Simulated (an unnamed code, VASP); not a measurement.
# CaF2 (Fluorite): VASP beside the unnamed code

Aim: how closely do two programs agree when they are given the same cell, functional and k mesh?

Calculated with the unnamed code; plane waves, with VASP 6.6.1 beside it; single point at PBEsol.

## Step 1: Starting point

Symmetry: Fm-3m, No. 225, cubic system. Conventional cell: a = 5.462 Å, b = 5.462 Å, c = 5.462 Å, α = 90.00°, β = 90.00°, γ = 90.00°. Nearest to Ca lie 8 F at 2.37 Å. Nearest to F lie 4 Ca at 2.37 Å. Farther neighbours and most contacts between anions are not listed.

Structure file:

```cif
data_structure
_symmetry_space_group_name_H-M 'Fm-3m'
_symmetry_Int_Tables_number 225
_cell_length_a 5.4620
_cell_length_b 5.4620
_cell_length_c 5.4620
_cell_angle_alpha 90.000
_cell_angle_beta 90.000
_cell_angle_gamma 90.000
_cell_volume 162.95
loop_
_atom_site_label
_atom_site_type_symbol
_atom_site_symmetry_multiplicity
_atom_site_Wyckoff_symbol
_atom_site_fract_x
_atom_site_fract_y
_atom_site_fract_z
_atom_site_occupancy
Ca1 Ca 4 a 0.00000 0.00000 0.00000 1
F1 F 8 c 0.25000 0.25000 0.75000 1
```

## Step 2: VASP: single point, PBEsol

With cell and atoms fixed, the geometry can't cause a difference; cores, projectors, grids and the points listed under the comparison can.

Lines of VASP's logs that name or quote its potential files are left out.

INCAR reads:

```
SYSTEM = CaF2
PREC = Accurate
ENCUT = 520
EDIFF = 1E-05
NELM = 100
ISMEAR = 0
SIGMA = 0.05
LREAL = .FALSE.
ALGO = Normal
GGA = PS
NBANDS = 18
LORBIT = 11
LWAVE = .FALSE.
LCHARG = .FALSE.
KPAR = 2
```

POSCAR reads:

```
CaF2
1.0
    0.0000000000      2.7310000000      2.7310000000
    2.7310000000      0.0000000000      2.7310000000
    2.7310000000      2.7310000000      0.0000000000
Ca F
1 2
Direct
    0.0000000000      0.0000000000      0.0000000000
    0.7500000000      0.7500000000      0.7500000000
    0.2500000000      0.2500000000      0.2500000000
```

KPOINTS reads:

```
Automatic mesh
0
Gamma
8 8 8
0 0 0
```

The projector-augmented-wave data sets are Ca_sv and F (PBE family, release 64).

Command:

```sh
$ mpirun -np 2 vasp_std
```

Numbers of over 12 decimals in the logs are rounded to 6 here.

The log of the run:

```text
[banner, memory and clock lines left out]
running    2 mpi-ranks, on    1 nodes
 distrk:  each k-point on    1 cores,    2 groups
 distr:  one band on    1 cores,    1 groups

 POSCAR found type information on POSCAR CaF
 POSCAR found :  2 types and       3 ions
|                                                                             |
|               ----> ADVICE to this user running VASP <----                  |
|                                                                             |
|     You enforced a specific xc type in the INCAR file but a different       |
|     [... a line on the potential file left out ...]
|     I HOPE YOU KNOW WHAT YOU ARE DOING!                                     |
|                                                                             |

 LDA part: xc-table for (Slater+PW92), standard interpolation
 POSCAR, INCAR and KPOINTS ok, starting setup
 FFT: planning ... GRIDC
 FFT: planning ... GRID_SOFT
 FFT: planning ... GRID
 WAVECAR not read
 entering main loop
       N       E                     dE             d eps       ncg     rms          rms(c)
DAV:   1     0.217004375367E+03    0.21700E+03   -0.13726E+04  1044   0.135E+03
DAV:   2    -0.784293710403E+01   -0.22485E+03   -0.21914E+03  1282   0.359E+02
DAV:   3    -0.186190299505E+02   -0.10776E+02   -0.10733E+02  1158   0.843E+01
DAV:   4    -0.189804703181E+02   -0.36144E+00   -0.36119E+00  1690   0.123E+01
DAV:   5    -0.189839298999E+02   -0.34596E-02   -0.34594E-02  1186   0.127E+00    0.739E+00
DAV:   6    -0.178962329019E+02    0.10877E+01   -0.48915E+00  1092   0.154E+01    0.306E+00
DAV:   7    -0.178847560046E+02    0.11477E-01   -0.13346E-01  1250   0.345E+00    0.166E+00
DAV:   8    -0.178942192239E+02   -0.94632E-02   -0.32326E-02  1296   0.203E+00    0.177E-01
DAV:   9    -0.178974588511E+02   -0.32396E-02   -0.75464E-03  1324   0.603E-01    0.140E-01
DAV:  10    -0.178981279553E+02   -0.66910E-03   -0.15033E-03  1120   0.323E-01    0.163E-02
DAV:  11    -0.178981366763E+02   -0.87210E-05   -0.45447E-05  1440   0.570E-02
   1 F= -.17898137E+02 E0= -.17898137E+02  d E =-.396464E-19
```

Hardware: 2 MPI ranks of AMD EPYC 7R43 (Zen 3), shared host.

OUTCAR, selected parts (step 2):

```text
ion  position               nearest neighbor table
   1  0.000  0.000  0.000-   2 2.37   2 2.37   2 2.37   2 2.37   3 2.37   3 2.37   3 2.37   3 2.37

  LATTYP: Found a face centered cubic cell.
 ALAT       =     5.4620000000

 Subroutine GETGRP returns: Found 48 space group operations
 (whereof 48 operations were pure point group operations)

The static configuration has the point symmetry O_h .

 Found     29 irreducible k-points:

   k-points           NKPTS =     29   k-points in BZ     NKDIM =     29   number of bands    NBANDS=     18

   dimension x,y,z NGX =    30 NGY =   30 NGZ =   30
   dimension x,y,z NGXF=    60 NGYF=   60 NGZF=   60

   ENCUT  =  520.0 eV  38.22 Ry    6.18 a.u.   7.18  7.18  7.18*2*pi/ulx,y,z

   NELECT =      24.0000    total number of electrons

 k-points in reciprocal lattice and weights: Automatic mesh
   0.00000000  0.00000000  0.00000000       0.002
   0.12500000  0.00000000  0.00000000       0.016
   0.25000000  0.00000000  0.00000000       0.016
   0.37500000  0.00000000  0.00000000       0.016
   0.50000000  0.00000000  0.00000000       0.008
   0.12500000  0.12500000  0.00000000       0.012
   0.25000000  0.12500000  0.00000000       0.047
   0.37500000  0.12500000  0.00000000       0.047
   0.50000000  0.12500000  0.00000000       0.047
[...]
-0.37500000  0.50000000  0.12500000       0.023
  -0.25000000  0.50000000  0.25000000       0.012

 average (electrostatic) potential at core
       1 -45.6584       2 -76.7722       3 -76.7722

 E-fermi :  -0.7824

 k-point     1 :       0.0000    0.0000    0.0000
  band No.  band energies     occupation
    ...
      8      -3.2276      2.00000
      9      -3.2276      2.00000
     10      -1.3409      2.00000
     11      -1.3409      2.00000
     12      -1.3409      2.00000
     13       6.0066      0.00000
     14       8.0366      0.00000
     15       8.0366      0.00000
     16      10.1403      0.00000
     17      10.1403      0.00000
    ...

 k-point     2 :       0.1250    0.0000    0.0000
  band No.  band energies     occupation
    ...
      8      -3.1561      2.00000
      9      -3.0974      2.00000
     10      -1.5272      2.00000
     11      -1.4138      2.00000
     12      -1.4138      2.00000
     13       6.4104      0.00000
     14       8.0705      0.00000
     15       8.0705      0.00000
     16       9.9875      0.00000
     17      10.0996      0.00000
    ...

 k-point     3 :       0.2500    0.0000    0.0000
  band No.  band energies     occupation
    ...
      8      -2.9687      2.00000
      9      -2.7892      2.00000
     10      -1.9159      2.00000
     11      -1.5989      2.00000
     12      -1.5989      2.00000
     13       7.3263      0.00000
     14       8.1512      0.00000
     15       8.1512      0.00000
     16       9.7358      0.00000
     17      10.0012      0.00000
    ...

  Total       -0.4099058     -0.4099058     -0.4099058      0.0000000      0.0000000     -0.0000000
  in kB      -16.1212798    -16.1212798    -16.1212798      0.0000000      0.0000000     -0.0000000
  external PRESSURE =     -16.1212798 kB  Pullay stress =       0.0000000 kB

  energy-cutoff  :      520.00
  volume of cell :       40.74
      direct lattice vectors                 reciprocal lattice vectors
     0.000000000  2.731000000  2.731000000    -0.183083120  0.183083120  0.183083120
     2.731000000  0.000000000  2.731000000     0.183083120 -0.183083120  0.183083120
     2.731000000  2.731000000  0.000000000     0.183083120  0.183083120 -0.183083120

 POSITION                                       TOTAL-FORCE (eV/Angst)
 -----------------------------------------------------------------------------------
      0.00000      0.00000      0.00000        -0.000000      0.000000     -0.000000
      4.09650      4.09650      4.09650        -0.000000     -0.000000      0.000000
      1.36550      1.36550      1.36550         0.000000      0.000000     -0.000000
 -----------------------------------------------------------------------------------
    total drift:                                0.000000     -0.000000      0.000000

  FREE ENERGIE OF THE ION-ELECTRON SYSTEM (eV)
  ---------------------------------------------------
  free  energy   TOTEN  =       -17.8981366763 eV

  energy  without entropy=      -17.8981366763  energy(sigma->0) =      -17.89813668

 total charge
# of ion       s       p       d       tot
------------------------------------------
    1        2.021   5.867   0.220   8.108
    2        1.731   4.374   0.000   6.105
    3        1.731   4.374   0.000   6.105
--------------------------------------------------
tot          5.483  14.615   0.220  20.318

[... 3 further parts left out ...]
```

The run ends at a pressure of -1.61 GPa.

## Step 3: unnamed code: single point, PBEsol

The unnamed code runs on its default PAW (the set named soft_2) files.

The same cell, functional, mesh and smearing now go to the unnamed code, which takes its cutoff from its data sets.

input.yaml reads:

```yaml
crystal:
  lattice:
    - [0.0, 2.731, 2.731]
    - [2.731, 0.0, 2.731]
    - [2.731, 2.731, 0.0]
  atoms:
    - { symbol: Ca, position: [0.0, 0.0, 0.0] }
    - { symbol: F, position: [0.75, 0.75, 0.75] }
    - { symbol: F, position: [0.25, 0.25, 0.25] }
hamiltonian:
  xc: pbesol
  pseudopotentials: { kind: paw }
kpoints:
  mp_grid: { grid: [8, 8, 8] }
scf:
  occupations: { method: gaussian, width: 0.05 }
  n_extra_bands: 4
output:
  forces: true
  stress: true
  eigenvalues: true
```

Command:

```sh
$ dft run input.yaml --threads 2 --pin off --max-ram 4608MiB --backend cpu --events-out ev --progress --plain --runs-dir out
```

The log of the run:

```text
scf.n_extra_bands = 4 over 12 filled bands (N_el = 24.0): the run solves 16 bands
Engine: dft, aarch64-unknown-linux-gnu
Pseudopotentials: kind: paw
Pseudopotential: Ca, paw, valence charge 10, recommended cutoff 420 eV (normal), Ca.paw
Pseudopotential: F, paw, valence charge 7, recommended cutoff 420 eV (normal), F.paw
Functional definition: PBEsol
  exchange = pbesol_x
  correlation = pbesol_c
Crystal: 3 atoms, lattice volume = 40.738 Å³
Basis set: ecut = 420 eV, 821 PW (Γ), exchange–correlation on 54×54×54 points (8 copies of the dense FFT grid, shifted against one another)
Bands: 16, of which v1, the nominal top of the filled ones, is band 12 counted from 1 (11 counted from 0)
Symmetry: 48 space group operations
Space group: Fm-3m (ITA 225), of the structure as read, at distance tolerance 3.4e-5 Å
k-points: 29 of 512
Non-local potential: Ca, projectors of the file, l = 0: 3, l = 1: 2, l = 2: 2
Non-local potential: F, projectors of the file, l = 0: 2, l = 1: 2, l = 2: 1
PAW form: soft (Blöchl's): semilocal exchange-correlation on the pseudo side does not see the compensation charge
PAW frozen core: Ca, regenerated for the run's functional, and the local potential with it (the file was generated under x = pbe(κ = 0.804, μ = 0.219515), c = pbe(β = 0.066725))
PAW frozen core: F, regenerated for the run's functional, and the local potential with it (the file was generated under x = pbe(κ = 0.804, μ = 0.219515), c = pbe(β = 0.066725))
PAW one-centre angular grid: Ca, 110 points (default); XC on 64 Gauss nodes
PAW one-centre angular grid: F, 110 points (default); XC on 64 Gauss nodes
Initial density: superposition of atomic densities (neutral atoms: chi_scale 0, normalization atom), corrected by the library's trained network
Initial wavefunctions: pseudopotential atomic-orbital guess
Functional: x = pbesol(κ = 0.804, μ = 0.123457), c = pbesol(β = 0.046)
SCF iter   1: F=—  HF=-3400.897146 eV  |F-HF|=—  |Δ(HF+E_count)|=         —  Δρ=1.36e-2  dr2=4.71e-2  ethr=1.77e-3  ⟨swp⟩=6.8  Hψ=2851  notcnv=0
preconditioner: auto → none  [insulator: Δε(μ)=6.947 eV  Ē_g=18.213 eV  σ=0.050 eV  W_gap=1.00  n_scr=14 (ndim 8)  ℏωp=27.3 eV  f_vac=0.118  D(μ)=0.00/eV (n_scr^D=0)  ε∞_Penn≈3.2]
SCF iter   2: F=—  HF=-3400.884400 eV  |F-HF|=—  |Δ(HF+E_count)|=   1.27e-2  Δρ=5.96e-3  dr2=7.90e-3  ethr=1.96e-4  ⟨swp⟩=2.0  Hψ=1128  notcnv=0
SCF iter   3: F=—  HF=-3400.882003 eV  |F-HF|=—  |Δ(HF+E_count)|=   2.40e-3  Δρ=7.64e-4  dr2=1.64e-4  ethr=3.29e-5  ⟨swp⟩=2.0  Hψ=788  notcnv=0
SCF iter   4: F=—  HF=-3400.882024 eV  |F-HF|=—  |Δ(HF+E_count)|=   2.18e-5  Δρ=2.64e-4  dr2=8.19e-6  ethr=6.83e-7  ⟨swp⟩=2.8  Hψ=806  notcnv=0
SCF iter   5: F=—  HF=-3400.881883 eV  |F-HF|=—  |Δ(HF+E_count)|=   1.41e-4  Δρ=4.21e-5  dr2=5.32e-7  ethr=3.41e-8  ⟨swp⟩=2.0  Hψ=725  notcnv=0
SCF iter   6: F=-3400.881883 eV  HF=-3400.881883 eV  |F-HF|=2.23e-9  |Δ(HF+E_count)|=   4.21e-8  Δρ=5.52e-6  dr2=7.45e-9  ethr=4.17e-10  ⟨swp⟩=5.0  Hψ=2170  notcnv=0
SCF 1 converged in 6 iterations: F = -3400.881883 eV  dr2 = 7.45e-9
  greatest PAW one-centre occupation: 0.996 electrons in one spin orbital (limit 2), on the Ca atom at site 0 (counted from 0), in its partial waves of l = 0
SCF converged after 6 iterations
Free energy (F): -3400.881883 eV
Harris-Foulkes:  -3400.881883 eV  (|F-HF|=2.23e-9)
Internal energy: -3400.881883 eV  (E = F + TS)
E sigma→0 (E₀):  -3400.881883 eV
Fermi energy:    6.769267 eV
--- Per-component energies (eV) ---
  E_band       = -187.795387
  E_kinetic    = 691.825060
  E_local      = -1785.434063  (includes V_loc(G=0)·N_el)
  E_nonlocal   = 211.832876
  E_hartree    = 632.796124
  E_xc         = -294.562252
  E_vxc        = -375.095332  (∫ρ·V_xc dr)
  E_paw        = -1224.156986  (= ΣΔE_a)
  E_vpaw       = -196.522515  (= ΣTr[D̂ρ^β])
  E_aug_tail   = 0.004041  (compensation charges beyond the density's cutoff)
  E_ewald      = -1633.390363
  E_core_change = 0.203680  (= ΣΔE_core)
  E_smearing   = -0.000000  (= −TS)
  E_closure    = -0.000000  (closes the sum)
  Σ components = -3400.881883   (vs F -3400.881883, Δ=0.00e0)
--- Forces (eV/Å), atoms counted from 1 ---
  atom   1  Ca    -0.00000000     0.00000000     0.00000000
  atom   2  F      0.00000000    -0.00000000     0.00000000
  atom   3  F      0.00000000    -0.00000000     0.00000000
  max |Σ_I F_I| component: 5.78e-18 eV/Å
--- Stress (GPa, compression-positive) ---
       -1.876034      -0.000000      -0.000000
        0.000000      -1.876034       0.000000
        0.000000      -0.000000      -1.876034
  P = ⅓ Tr σ = -1.8760 GPa (-18.760 kbar)
--- Band table (eV; the first three rows and the last of 29) ---
  k-point 0: bands = [... 8 lower, 1.0729, 2.9547, 2.9547, 2.9547, 10.3265, 12.3413, 12.3413, 14.4380]
  k-point 1: bands = [... 8 lower, 1.2028, 2.7685, 2.8814, 2.8814, 10.7298, 12.3749, 12.3749, 14.2861]
  k-point 2: bands = [... 8 lower, 1.5085, 2.3817, 2.6963, 2.6963, 11.6436, 12.4550, 12.4550, 14.0363]
  k-point 28: bands = [... 8 lower, 2.1568, 2.1568, 2.9292, 3.1206, 11.5718, 12.9402, 13.1100, 13.1100]
```

The job ended after 0.59 s (2 threads of Arm Neoverse V2, shared host; peak memory 0.28 GiB; 1.1 s of CPU time).

Reading the cycles: dr2 is the Hartree energy of the density residual (eV), the measure of convergence; HF is the Harris–Foulkes estimate of the energy, which meets the free energy F at convergence.

The run ends at a pressure of -1.88 GPa.

## Step 4: Side by side

Known differences besides the potentials themselves: the cutoff is 420 eV in the unnamed code and 520 eV in VASP; the unnamed code makes its cores anew for this functional, VASP keeps those of its PBE data sets; VASP leaves aspherical gradient terms in its spheres out (LASPH is not set), the unnamed code keeps them. Total energies have different zeros and are not compared.

Both answers:

| quantity | unnamed code | VASP | difference |
| --- | --- | --- | --- |
| pressure (GPa) | -1.88 | -1.61 | -0.26 |
| pressure without the unnamed code's Pulay correction (GPa) | -2.50 | -1.61 | -0.89 |
| gap on the k mesh (eV) | 7.115 | 7.089 | +0.026 |

A gap on the mesh is an upper bound, since the band edges may lie between its points. The unnamed code's pressure holds a Pulay correction of 0.62 GPa; VASP's holds none.

## Step 5: Outcome

| Quantity | Value |
| --- | --- |
| difference in gap on the k mesh (single point, PBEsol) | 0.026 eV |

The difference in gap on the k mesh is 0.026 eV (single point, PBEsol), within the 0.08 eV picked in this series as the mark of a large difference. Such differences can come from data sets, numerical settings and the points named under the comparisons, not from the functional's error against experiment.

[Lines on the potential files, build, host, timing and source positions are cut from VASP's logs without a mark.]

[Logs are printed without paths, hosts, clocks, repeated set-up lines and the standing remarks that a program may print on its own settings, such as how far it seeks lower states.]

[Hosts, paths, dates, database ids (printed as entryN), source tags and the programs' standing remarks are cut or masked in the printed files.]
